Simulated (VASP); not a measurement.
# CdAg (P4/mmm) in VASP: further runs

CdAg is run at these levels: r2SCAN; tasks: single point.

All numbers are computed with VASP 6.6.1; they aren't measurements. Logs are shortened: lines on timing, memory, paths and dates and some standing lists are left out, and cuts for length are marked.

**1. The cell of the first run**

The structure is tetragonal, space group P4/mmm (No. 123). The conventional cell has a = 3.376 Å, b = 3.376 Å, c = 3.241 Å, α = 90.00°, β = 90.00°, γ = 90.00°. Cd (site symmetry 4/mmm) has 8 Ag at 2.88 Å and 6 Cd at 3.24 to 3.38 Å within 3.8 Å. Ag (site symmetry 4/mmm) has 8 Cd at 2.88 Å and 6 Ag at 3.24 to 3.38 Å within 3.8 Å.

**2. Single point, r2SCAN**

Input file POSCAR:

```
CdAg
1.0
    3.3756221075      0.0000000000      0.0000000000
    0.0000000000      3.3756221075      0.0000000000
    0.0000000000      0.0000000000      3.2405972232
Cd Ag
1 1
Direct
    0.5000000000      0.5000000000      0.5000000000
    0.0000000000      0.0000000000      0.0000000000
```

Input file INCAR.step1:

```
PREC = Accurate
ENCUT = 520
ISMEAR = 0
SIGMA = 0.15
LREAL = F
LASPH = T
NELM = 80
NBANDS = 18
GGA = PE
ALGO = Normal
EDIFF = 1E-4
LWAVE = T
LCHARG = F
```

Input file INCAR.step2:

```
PREC = Accurate
ENCUT = 520
EDIFF = 1E-6
ISMEAR = 0
SIGMA = 0.15
LREAL = F
LASPH = T
NELM = 80
ALGO = Normal
ISIF = 2
LWAVE = F
LCHARG = F
METAGGA = R2SCAN
LMIXTAU = T
NBANDS = 18
ISTART = 1
```

Input file KPOINTS:

```
Automatic mesh
0
Gamma
  16 16 16
```

Potentials or basis: VASP PAW PBE potentials, release 64 (Cd, Ag).

Started as:

```
cat potpaw_PBE.64/Cd/POTCAR potpaw_PBE.64/Ag/POTCAR > POTCAR
cp INCAR.step1 INCAR
mpirun -np 1 vasp_std > vasp.out
cp INCAR.step2 INCAR
mpirun -np 1 vasp_std > vasp.out
```

OUTCAR:

```text
PREC = Accurate
   ENCUT = 520
   EDIFF = 1E-6
   ISMEAR = 0
   LREAL = F
   LASPH = T
   NELM = 80
   ISIF = 2
   METAGGA = R2SCAN
   ISTART = 1

 ion  position               nearest neighbor table
   1  0.500  0.500  0.500-   2 2.88   2 2.88   2 2.88   2 2.88   2 2.88   2 2.88   2 2.88   2 2.88

   2  0.000  0.000  0.000-   1 2.88   1 2.88   1 2.88   1 2.88   1 2.88   1 2.88   1 2.88   1 2.88

  LATTYP: Found a simple tetragonal cell.
 ALAT       =     3.3756221075
 C/A-ratio  =     0.9600000000

  Lattice vectors:

 A1 = (   3.3756221075,   0.0000000000,   0.0000000000)
 A2 = (   0.0000000000,   3.3756221075,   0.0000000000)
 A3 = (   0.0000000000,   0.0000000000,   3.2405972232)

Analysis of symmetry for initial positions (statically):
=====================================================================
 Subroutine PRICEL returns:
 Original cell was already a primitive cell.

 Routine SETGRP: Setting up the symmetry group for a
 simple tetragonal supercell.

 Subroutine GETGRP returns: Found 16 space group operations
 (whereof 16 operations were pure point group operations)
 out of a pool of 16 trial point group operations.

The static configuration has the point symmetry D_4h.

Analysis of symmetry for dynamics (positions and initial velocities):
=====================================================================
 Subroutine PRICEL returns:
 Original cell was already a primitive cell.

 Routine SETGRP: Setting up the symmetry group for a
 simple tetragonal supercell.

 Subroutine GETGRP returns: Found 16 space group operations
 (whereof 16 operations were pure point group operations)
 out of a pool of 16 trial point group operations.

The dynamic configuration has the point symmetry D_4h.

 Subroutine INISYM returns: Found 16 space group operations
 (whereof 16 operations are pure point group operations),
 and found     1 'primitive' translations

----------------------------------------------------------------------------------------

                                     Primitive cell

  volume of cell :      36.9260

  direct lattice vectors                    reciprocal lattice vectors
[... 80 lines left out ...]
   ICHARG =      0    charge: 1-file 2-atom 10-const
   ISPIN  =      1    spin polarized calculation?
   LNONCOLLINEAR =      F non collinear calculations
   LSORBIT =      F    spin-orbit coupling
   LASPH  =      T    aspherical Exc in radial PAW
   ENCUT  =  520.0 eV  38.22 Ry    6.18 a.u.   6.28  6.28  6.03*2*pi/ulx,y,z
   NELM   =     80;   NELMIN=  2; NELMDL=  0     # of ELM steps
   EDIFF  = 0.1E-05   stopping-criterion for ELM
   LREAL  =      F    real-space projection
   EDIFFG = 0.1E-04   stopping-criterion for IOM
   NSW    =      0    number of steps for IOM
   IBRION =     -1    ionic relax: 0-MD 1-quasi-New 2-CG
   NFREE  =      0    steps in history (QN), initial steepest desc. (CG)
   ISIF   =      2    stress and relaxation
   ISYM   =      2    0-nonsym 1-usesym 2-fastsym
   POTIM  = 0.5000    time-step for ionic-motion
   TEBEG  =    0.0;   TEEND  =   0.0 temperature during run
   PSTRESS=    0.0 pullay stress
   NELECT =      23.0000    total number of electrons
   NUPDOWN=      -1.0000    fix difference up-down
   EMIN   =  10.00;   EMAX   =-10.00  energy-range for DOS
   EFERMI =   0.00;   METHOD = LEGACY
   ISMEAR =     0;   SIGMA  =   0.15  broadening in eV -4-tet -1-fermi 0-gaus
   EFERMI_NEDOS =   21; number of points for ismear=-14 and -15
   IALGO  =     38    algorithm
   IMIX   =      4    mixing-type and parameters
     AMIX     =   0.40;   BMIX     =  1.00
     AMIX_MAG =   1.60;   BMIX_MAG =  1.00
  volume/ion in A,a.u.               =      18.46       124.59
  Fermi-wavevector in a.u.,A,eV,Ry     =   1.398105  2.642036 26.595286  1.954698
  Thomas-Fermi vector in A             =   2.521296
   LORBIT       =      0    0 simple, 1 ext, 2 COOP (PROOUT), +10 PAW based schemes
   METAGGA = R2SCAN    functional components
   LHFCALC =     F    Hartree Fock is set to
   AEXX    =    0.0000 exact exchange contribution
   IVDW    =     0    specifies the selected vdW correction
   LEPSILON=     F    determine dielectric tensor
   LRPA    =     F    only Hartree local field effects (RPA)
 non-spin polarized calculation
 Gauss-broadening in eV      SIGMA  =   0.15
  energy-cutoff  :      520.00
  volume of cell :       36.93
 maximum number of plane-waves:      1016
 NGX is ok and might be reduce to    28
   NGX = 13   NGY = 13   NGZ = 13

 number of electron      22.9999984 magnetization

 Free energy of the ion-electron system (eV)
  ---------------------------------------------------
  ext. energy  EPLUGINS =         0.00000000
  ---------------------------------------------------
  free energy    TOTEN  =       -41.57326584 eV

  energy without entropy =      -41.56728462  energy(sigma->0) =      -41.57027523

 E-fermi :   5.8309     XC(G=0): -12.6758

 val. band max:        5.8250812975   @ k =   0.3125   0.1875   0.0625
 cond. band min:       5.8329480070   @ k =   0.5000   0.4375   0.2500
 fundamental gap:      0.0078667096
 Fermi energy:         5.8308631166

 k-point     1 :       0.0000    0.0000    0.0000
  band No.  band energies     occupation
      1      -4.1398      2.00000
      2      -4.0911      2.00000
      3      -3.4273      2.00000
      4      -3.3539      2.00000
      5      -3.3539      2.00000
      6      -3.2788      2.00000
[... 481 lines left out ...]
      5      -3.3034      2.00000
      6      -0.2575      2.00000
[... 10 lines left out ...]
     17      18.3982      0.00000
     18      19.3828      0.00000

 [... further k-points ...]

------------------------ aborting loop because EDIFF is reached ----------------------------------------

  FORCE on cell =-STRESS in cart. coord.  units (eV):
  Direction    XX          YY          ZZ          XY          YZ          ZX
  --------------------------------------------------------------------------------------
  -------------------------------------------------------------------------------------
  Total        0.3891424      0.3891424      0.3989906      0.0000000      0.0000000      0.0000000
  in kB       16.8844312     16.8844312     17.3117315      0.0000000      0.0000000      0.0000000
  external PRESSURE =      17.0268647 kB  Pullay stress =       0.0000000 kB

 VOLUME and BASIS-vectors are now :
 -----------------------------------------------------------------------------
  energy-cutoff  :      520.00
  volume of cell :       36.93
      direct lattice vectors                 reciprocal lattice vectors
     3.375622107  0.000000000  0.000000000     0.296241691  0.000000000  0.000000000
     0.000000000  3.375622107  0.000000000     0.000000000  0.296241691  0.000000000
     0.000000000  0.000000000  3.240597223     0.000000000  0.000000000  0.308585094

 POSITION                                       TOTAL-FORCE (eV/Angst)
 -----------------------------------------------------------------------------------
      1.68781      1.68781      1.62030         0.000000      0.000000      0.000000
      0.00000      0.00000      0.00000         0.000000      0.000000      0.000000
 -----------------------------------------------------------------------------------
    total drift:                                0.000000      0.000000      0.000000

  FREE ENERGIE OF THE ION-ELECTRON SYSTEM (eV)
  ---------------------------------------------------
  free  energy   TOTEN  =       -41.5732658420 eV

  energy  without entropy=      -41.5672846231  energy(sigma->0) =      -41.57027523
```

OUTCAR.step1:

```text
PREC = Accurate
   ENCUT = 520
   ISMEAR = 0
   LREAL = F
   LASPH = T
[... 727 lines left out ...]
 -----------------------------------------------------------------------------------
      1.68781      1.68781      1.62030         0.000000      0.000000      0.000000
      0.00000      0.00000      0.00000         0.000000      0.000000      0.000000
 -----------------------------------------------------------------------------------
    total drift:                                0.000000      0.000000      0.000000

  FREE ENERGIE OF THE ION-ELECTRON SYSTEM (eV)
  ---------------------------------------------------
  free  energy   TOTEN  =        -3.5525635392 eV

  energy  without entropy=       -3.5463978463  energy(sigma->0) =       -3.54948069
```

OSZICAR.step1:

```text
N       E                     dE             d eps       ncg     rms          rms(c)
DAV:   1     0.153545012592E+03    0.15355E+03   -0.11931E+04 14724   0.124E+03
DAV:   2    -0.770550849217E+00   -0.15432E+03   -0.14832E+03 15078   0.313E+02
DAV:   3    -0.387068110223E+01   -0.31001E+01   -0.30933E+01 16548   0.514E+01
DAV:   4    -0.387874523055E+01   -0.80641E-02   -0.80634E-02 15522   0.242E+00
DAV:   5    -0.387880496175E+01   -0.59731E-04   -0.59731E-04 15656   0.220E-01    0.644E+00
DAV:   6    -0.357420091577E+01    0.30460E+00   -0.10184E+00 15026   0.105E+01    0.431E+00
DAV:   7    -0.355684836958E+01    0.17353E-01   -0.29487E-02 15138   0.268E+00    0.260E+00
DAV:   8    -0.355262758243E+01    0.42208E-02   -0.83525E-03 15502   0.925E-01    0.266E-01
DAV:   9    -0.355256353917E+01    0.64043E-04   -0.95869E-04 15170   0.417E-01
   1 F= -.35525635E+01 E0= -.35494807E+01  d E =-.616569E-02
```

It took 4.2 min on 1 thread of Intel Xeon 6975P-C (Granite Rapids), shared host; peak memory 0.38 GiB.

Results:

| Property | Result |
| --- | --- |
| Free energy | -41.5733 eV |
| Pressure | 1.7 GPa |
| Band gap on the k mesh | zero (an odd number of electrons rules out a gap without spin polarisation) |

Caveat: the PAW data sets were made with another functional, which shifts forces and pressure a little.

**3. Single point, r2SCAN**

Input file POSCAR:

```
CdAg
1.0
    3.2762809289      0.0000000000      0.0000000000
    0.0000000000      3.2762809289      0.0000000000
    0.0000000000      0.0000000000      3.4400949753
Cd Ag
1 1
Direct
    0.5000000000      0.5000000000      0.5000000000
    0.0000000000      0.0000000000      0.0000000000
```

Input file INCAR.step1:

```
SYSTEM = CdAg
  ALGO = Normal
  EDIFF = 1E-4
  ENCUT = 520
  GGA = PE
  ISMEAR = 0
  LASPH = .TRUE.
  LCHARG = .FALSE.
  LREAL = .FALSE.
  LWAVE = .TRUE.
  NBANDS = 18
  NELM = 100
  PREC = Accurate
  SIGMA = 0.15
```

Input file INCAR.step2:

```
SYSTEM = CdAg
  ALGO = Normal
  EDIFF = 1E-6
  ENCUT = 520
  ISIF = 2
  ISMEAR = 0
  ISTART = 1
  LASPH = .TRUE.
  LCHARG = .FALSE.
  LMIXTAU = .TRUE.
  LREAL = .FALSE.
  LWAVE = .FALSE.
  METAGGA = R2SCAN
  NBANDS = 18
  NELM = 100
  PREC = Accurate
  SIGMA = 0.15
```

Input file KPOINTS:

```
k-points
0
G
  16 16 16
  0 0 0
```

Potentials or basis: VASP PAW PBE potentials, release 64 (Cd, Ag).

Started as:

```
cat potpaw_PBE.64/Cd/POTCAR potpaw_PBE.64/Ag/POTCAR > POTCAR
cp INCAR.step1 INCAR
mpirun -np 1 vasp_std > vasp.out
cp INCAR.step2 INCAR
mpirun -np 1 vasp_std > vasp.out
```

OUTCAR:

```text
SYSTEM = CdAg
   EDIFF = 1E-6
   ENCUT = 520
   ISIF = 2
   ISMEAR = 0
   ISTART = 1
   LASPH = .TRUE.
   LREAL = .FALSE.
   METAGGA = R2SCAN
   NELM = 100
   PREC = Accurate

 ion  position               nearest neighbor table
   1  0.500  0.500  0.500-   2 2.89   2 2.89   2 2.89   2 2.89   2 2.89   2 2.89   2 2.89   2 2.89

   2  0.000  0.000  0.000-   1 2.89   1 2.89   1 2.89   1 2.89   1 2.89   1 2.89   1 2.89   1 2.89

  LATTYP: Found a simple tetragonal cell.
 ALAT       =     3.2762809289
 C/A-ratio  =     1.0500000000

  Lattice vectors:

 A1 = (   3.2762809289,   0.0000000000,   0.0000000000)
 A2 = (   0.0000000000,   3.2762809289,   0.0000000000)
 A3 = (   0.0000000000,   0.0000000000,   3.4400949753)

Analysis of symmetry for initial positions (statically):
=====================================================================
 Subroutine PRICEL returns:
 Original cell was already a primitive cell.

 Routine SETGRP: Setting up the symmetry group for a
 simple tetragonal supercell.

 Subroutine GETGRP returns: Found 16 space group operations
 (whereof 16 operations were pure point group operations)
[... 161 lines left out ...]

  energy without entropy =      -41.56648158  energy(sigma->0) =      -41.56955824

 E-fermi :   5.8489     XC(G=0): -12.6760

 val. band max:        5.8303536373   @ k =   0.1875   0.1250   0.3125
 cond. band min:       5.8700871372   @ k =   0.3750   0.1250   0.3125
 fundamental gap:      0.0397334998
 Fermi energy:         5.8489447223

 k-point     1 :       0.0000    0.0000    0.0000
  band No.  band energies     occupation
      1      -4.1390      2.00000
      2      -4.0943      2.00000
      3      -3.4038      2.00000
      4      -3.4038      2.00000
      5      -3.3245      2.00000
      6      -3.2790      2.00000
[... 481 lines left out ...]
      5      -3.3510      2.00000
      6      -0.1631      2.00000
[... 10 lines left out ...]
     17      16.9734      0.00000
     18      17.9770      0.00000

 [... further k-points ...]

------------------------ aborting loop because EDIFF is reached ----------------------------------------

  FORCE on cell =-STRESS in cart. coord.  units (eV):
  Direction    XX          YY          ZZ          XY          YZ          ZX
  --------------------------------------------------------------------------------------
  -------------------------------------------------------------------------------------
  Total        0.4133895      0.4133895      0.3450751      0.0000000      0.0000000      0.0000000
  in kB       17.9364863     17.9364863     14.9724046      0.0000000      0.0000000      0.0000000
  external PRESSURE =      16.9484590 kB  Pullay stress =       0.0000000 kB

 VOLUME and BASIS-vectors are now :
 -----------------------------------------------------------------------------
  energy-cutoff  :      520.00
  volume of cell :       36.93
      direct lattice vectors                 reciprocal lattice vectors
     3.276280929  0.000000000  0.000000000     0.305224131  0.000000000  0.000000000
     0.000000000  3.276280929  0.000000000     0.000000000  0.305224131  0.000000000
     0.000000000  0.000000000  3.440094975     0.000000000  0.000000000  0.290689649

 POSITION                                       TOTAL-FORCE (eV/Angst)
 -----------------------------------------------------------------------------------
      1.63814      1.63814      1.72005         0.000000      0.000000      0.000000
      0.00000      0.00000      0.00000         0.000000      0.000000      0.000000
 -----------------------------------------------------------------------------------
    total drift:                                0.000000      0.000000     -0.000000

  FREE ENERGIE OF THE ION-ELECTRON SYSTEM (eV)
  ---------------------------------------------------
  free  energy   TOTEN  =       -41.5726349075 eV

  energy  without entropy=      -41.5664815758  energy(sigma->0) =      -41.56955824
```

OUTCAR.step1:

```text
SYSTEM = CdAg
   EDIFF = 1E-4
   ENCUT = 520
   GGA = PE
   ISMEAR = 0
   LASPH = .TRUE.
   LREAL = .FALSE.
[... 726 lines left out ...]
      1.63814      1.63814      1.72005         0.000000      0.000000      0.000000
      0.00000      0.00000      0.00000         0.000000      0.000000      0.000000
 -----------------------------------------------------------------------------------
    total drift:                                0.000000      0.000000     -0.000000

  FREE ENERGIE OF THE ION-ELECTRON SYSTEM (eV)
  ---------------------------------------------------
  free  energy   TOTEN  =        -3.5519284659 eV

  energy  without entropy=       -3.5454623662  energy(sigma->0) =       -3.54869542
```

Run time: 2.9 min. Hardware: 1 thread of Intel Xeon 6975P-C (Granite Rapids), shared host; peak memory 0.38 GiB.

Results:

```yaml
Free_energy: -41.5726 eV
Pressure: 1.7 GPa
Band_gap_on_the_k_mesh: zero (an odd number of electrons rules out a gap without spin polarisation)
```

Caveat: the PAW data sets were made with another functional, which shifts forces and pressure a little.

The gap in the log of VASP goes by the Fermi energy; the results here count the filled bands.